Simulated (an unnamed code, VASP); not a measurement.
# Cross-check of Sn between VASP and the unnamed code

Aim: how closely do two programs agree when they are given the same cell, functional and k mesh? The structure shown is the end of the unnamed-code relaxation below.

Program: the unnamed code. Level of theory: plane waves, with VASP 6.6.1 beside it; PBEsol. Results are calculated unless marked as measured.

### 1. The structure

It takes space group I4_1/amd (No. 141, tetragonal). Conventional cell: a = 4.439 Å, b = 4.439 Å, c = 6.798 Å, α = 90.00°, β = 90.00°, γ = 90.00°. Nearest to Sn lie 4 Sn at 2.79 to 2.80 Å. That group holds within 0.01 Å; judged at 0.001 Å it is C2/m (No. 12).

### 2. The unnamed code: relaxation, PBEsol

The unnamed code runs on its PAW soft_1 files.

This run makes the geometry at which the two programs are then compared.

Input file input.yaml:

```yaml
crystal:
  lattice:
    - [0.0, 3.138880513, 3.3668916]
    - [3.138880513, 0.0, 3.3668916]
    - [3.138880513, 3.138880513, 0.0]
  atoms:
    - { symbol: Sn, position: [0.5000143363, 0.5000143363, 0.4998498239] }
    - { symbol: Sn, position: [0.7499856637, 0.7499856637, 0.7501501761] }
  conventional_axes: [[-1, 1, 1], [1, -1, 1], [1, 1, -1]]
kpoints:
  mp_grid: { grid: [12, 12, 12], shift: [0.5, 0.5, 0.5] }
hamiltonian:
  xc: pbesol
  pseudopotentials: { kind: paw, paw: { folder: soft_1 }, xc_functional: pbe }
scf:
  occupations: { method: gaussian, width: 0.015 }
output:
  forces: true
  stress: true
  eigenvalues: true
relax:
  adjacent_minimum: "off"
  f_tol: 0.001
  max_steps: 60
  cell: { stress_tol: 0.01, fix: [a, b, angles] }
```

Launch:

```
> dft run input.yaml --threads 4 --pin off --max-ram 10240MiB --backend cpu --events-out ev --progress --plain --runs-dir out
```

Numbers of over 12 decimals in the logs are rounded to 6 here.

The log of the run:

```text
Engine: dft, x86_64-unknown-linux-gnu
Pseudopotentials: kind: paw
Pseudopotential: Sn, paw, valence charge 14, recommended cutoff 420 eV (normal), soft_1/Sn.paw
Functional definition: PBEsol
  exchange = pbesol_x
  correlation = pbesol_c
Crystal: 2 atoms, lattice volume = 66.345 Å³
Basis set: ecut = 420 eV, 1307 PW (Γ), exchange–correlation on 64×64×60 points (8 copies of the dense FFT grid, shifted against one another)
Bands: 18, of which v1, the nominal top of the filled ones, is band 14 counted from 1 (13 counted from 0)
Symmetry: 4 space group operations
Space group: C2/m (ITA 12), of the structure as read, at distance tolerance 4.0e-5 Å
k-points: 468 of 1728
Non-local potential: Sn, projectors of the file, l = 0: 2, l = 1: 2, l = 2: 2, l = 3: 1
PAW form: soft (Blöchl's): semilocal exchange-correlation on the pseudo side does not see the compensation charge
PAW frozen core: Sn, regenerated for the run's functional, and the local potential with it (the file was generated under x = pbe(κ = 0.804, μ = 0.219515), c = pbe(β = 0.066725))
PAW one-centre angular grid: Sn, 590 points (default); XC on 64 Gauss nodes
Initial density: superposition of atomic densities (chi_scale 0.1, normalization cell)
Initial wavefunctions: pseudopotential atomic-orbital guess
Functional: x = pbesol(κ = 0.804, μ = 0.123457), c = pbesol(β = 0.046)
SCF iter   1: F=—  HF=-11899.672314 eV  |F-HF|=—  |Δ(HF+E_count)|=         —  Δρ=2.27e-2  dr2=3.53e-1  ethr=3.10e-3  ⟨swp⟩=6.1  Hψ=46951  notcnv=0
preconditioner: auto → none  [insulator: Δε(μ)=0.057 eV  Ē_g=20.053 eV  σ=0.015 eV  W_gap=0.99  n_scr=14 (ndim 8)  ℏωp=24.1 eV  f_vac=0.001  D(μ)=0.00/eV (n_scr^D=0)  ε∞_Penn≈2.4]
SCF iter   2: F=—  HF=-11899.604818 eV  |F-HF|=—  |Δ(HF+E_count)|=   6.75e-2  Δρ=1.02e-2  dr2=6.47e-2  ethr=1.26e-3  ⟨swp⟩=2.0  Hψ=14021  notcnv=0  defer=1
SCF iter   3: F=—  HF=-11899.597330 eV  |F-HF|=—  |Δ(HF+E_count)|=   7.49e-3  Δρ=9.21e-4  dr2=3.68e-4  ethr=2.31e-4  ⟨swp⟩=2.3  Hψ=12094  notcnv=0  defer=1
SCF iter   4: F=—  HF=-11899.597518 eV  |F-HF|=—  |Δ(HF+E_count)|=   1.88e-4  Δρ=3.94e-4  dr2=4.46e-5  ethr=1.31e-6  ⟨swp⟩=2.0  Hψ=16739  notcnv=0  defer=1
SCF iter   5: F=—  HF=-11899.597522 eV  |F-HF|=—  |Δ(HF+E_count)|=   3.20e-6  Δρ=5.12e-5  dr2=1.03e-6  ethr=1.59e-7  ⟨swp⟩=2.0  Hψ=14975  notcnv=0  defer=1
SCF iter   6: F=-11899.597522 eV  HF=-11899.597522 eV  |F-HF|=1.96e-8  |Δ(HF+E_count)|=   6.71e-7  Δρ=5.77e-6  dr2=1.88e-8  ethr=3.57e-10  ⟨swp⟩=6.9  Hψ=41027  notcnv=0
SCF 1 converged in 6 iterations: F = -11899.597522 eV  dr2 = 1.88e-8
  greatest PAW one-centre occupation: 0.991 electrons in one spin orbital (limit 2), on the Sn atom at site 1 (counted from 0), in its partial waves of l = 2
relax step   1: F+E_penalty+E_count = -11899.59752220 eV  Δ(F+E_penalty+E_count) = +0.000e0 eV  max|allowed force component| = 6.257e-4 eV/Å  Δτ_max = 0.0000 Å  P = +2.430 GPa  Ω = 66.345 Å³  fix = [a, b, alpha, beta, gamma]  reactions: a +3.265, b +3.265 GPa; alpha +0.061, beta +0.061, gamma +0.006 GPa/rad  (6 SCF iters, dr2 threshold 1.00e-7 eV, accepted)
[...]
relax step   2: F+E_penalty+E_count = -11899.59882941 eV  Δ(F+E_penalty+E_count) = -1.307e-3 eV  max|allowed force component| = 3.398e-4 eV/Å  Δτ_max = 0.0001 Å  P = +1.775 GPa  Ω = 67.170 Å³  energy of the carried Pulay correction = -3.669e-5 eV  fix = [a, b, alpha, beta, gamma]  reactions: a +2.775, b +2.775 GPa; alpha +0.057, beta +0.057, gamma +0.008 GPa/rad  (4 SCF iters, dr2 threshold 2.00e-7 eV, accepted)
[...]
relax step   3: F+E_penalty+E_count = -11899.59897601 eV  Δ(F+E_penalty+E_count) = -1.466e-4 eV  max|allowed force component| = 5.915e-4 eV/Å  Δτ_max = 0.0001 Å  P = +1.920 GPa  Ω = 66.981 Å³  energy of the carried Pulay correction = -2.832e-5 eV  fix = [a, b, alpha, beta, gamma]  reactions: a +2.884, b +2.884 GPa; alpha +0.057, beta +0.057, gamma +0.008 GPa/rad  (3 SCF iters, dr2 threshold 1.27e-7 eV, accepted)
[...]
relax step   4: F+E_penalty+E_count = -11899.59900522 eV  Δ(F+E_penalty+E_count) = -2.921e-5 eV  max|allowed force component| = 5.936e-4 eV/Å  Δτ_max = 0.0000 Å  P = +1.920 GPa  Ω = 66.981 Å³  fix = [a, b, alpha, beta, gamma]  reactions: a +2.884, b +2.884 GPa; alpha +0.057, beta +0.057, gamma +0.008 GPa/rad  stress off target by 6.74e-3 GPa on what of the cell is left free  SCF on the basis re-selected at this cell (its energy is not comparable with the rows above)  (5 SCF iters)
basis re-selected at this cell: Δ(F+E_penalty+E_count) = -2.921e-5 eV, ΔP = +0.000 GPa vs the last step (what re-selecting the basis moved, of the pressure what is left beyond the Pulay correction that the steps carried, after the strain that the cell walked since its last selection, with what the two solves' SCF thresholds leave and, on support functions, any second-order correction that the steps lacked; it is no m [...]
SCF converged after 5 iterations
Free energy (F): -11899.599005 eV
Harris-Foulkes:  -11899.599005 eV  (|F-HF|=1.09e-11)
Internal energy: -11899.599003 eV  (E = F + TS)
E sigma→0 (E₀):  -11899.599004 eV
Entropy (-TS):   -0.000002 eV (-0.001 meV/atom)
Fermi energy:    8.085869 eV
--- Per-component energies (eV) ---
  E_band       = -243.544353
  E_kinetic    = 337.888765
  E_local      = -2592.864272  (includes V_loc(G=0)·N_el)
  E_nonlocal   = 294.001901
  E_hartree    = 1263.596027
  E_xc         = -249.434378
  E_vxc        = -160.938918  (∫ρ·V_xc dr)
  E_paw        = -8592.774545  (= ΣΔE_a)
  E_vpaw       = -648.824449  (= ΣTr[D̂ρ^β])
  E_aug_tail   = 0.000577  (compensation charges beyond the density's cutoff)
  E_ewald      = -2360.582758
  E_core_change = 0.569679  (= ΣΔE_core)
  E_smearing   = -0.000002  (= −TS)
  E_closure    = -0.000000  (closes the sum)
  Σ components = -11899.599005   (vs F -11899.599005, Δ=0.00e0)
--- Forces (eV/Å), atoms counted from 1 ---
  atom   1  Sn    -0.00035619    -0.00035619    -0.00059362
  atom   2  Sn     0.00035619     0.00035619     0.00059362
  max |Σ_I F_I| component: 1.08e-19 eV/Å
--- Stress (GPa, compression-positive) ---
        2.883915      -0.007569      -0.057165
       -0.007569       2.883915      -0.057165
       -0.057165      -0.057165      -0.006744
  P = ⅓ Tr σ = 1.9204 GPa (19.204 kbar)
--- Band table (eV; the first three rows and the last of 468) ---
  k-point 0: bands = [... 10 lower, -2.7509, 7.0172, 7.7735, 8.2301, 8.3845, 10.0987, 10.1115, 10.4449]
  k-point 1: bands = [... 10 lower, -2.6554, 6.1997, 7.3402, 8.1779, 8.7608, 10.1333, 10.2145, 11.0683]
  k-point 2: bands = [... 10 lower, -2.4261, 4.9280, 7.0054, 7.9210, 8.6864, 10.5976, 10.6273, 11.8578]
  k-point 467: bands = [... 10 lower, -1.0406, 1.6095, 6.1850, 6.7131, 8.5046, 11.1890, 11.4093, 13.8917]
--- Relaxed structure (3 steps of the walk, 3 accepted, 1 SCFs on fresh bases) ---
  F+E_penalty+E_count = -11899.59900522 eV   max|allowed force component| = 5.936e-4 eV/Å   (the final SCF, on the basis selected at the relaxed cell)
  cell:  # Å, volume = 66.9812 Å³
    - [0, 3.138880513, 3.399176]
    - [3.138880513, 0, 3.399176]
    - [3.138880513, 3.138880513, 0]
  atoms:
    - { symbol: Sn, position: [0.500005, 0.500005, 0.499870] }
    - { symbol: Sn, position: [0.749995, 0.749995, 0.750130] }
```

The job ended after 14 s (4 threads of Intel Xeon Platinum 8581C at 2.30GHz (Emerald Rapids), shared host; peak memory 0.79 GiB).

(Part 1 of 3 ends here.)

[Lines on the potential files, build, host, timing and source positions are cut from VASP's logs without a mark.]

[Logs are printed without paths, hosts, clocks, repeated set-up lines and the standing remarks that a program may print on its own settings, such as how far it seeks lower states.]

[Hosts, paths, dates, database ids (printed as entryN), source tags and the programs' standing remarks are cut or masked in the printed files.]

[VASP runs that did not converge can be left out without a line of their own.]
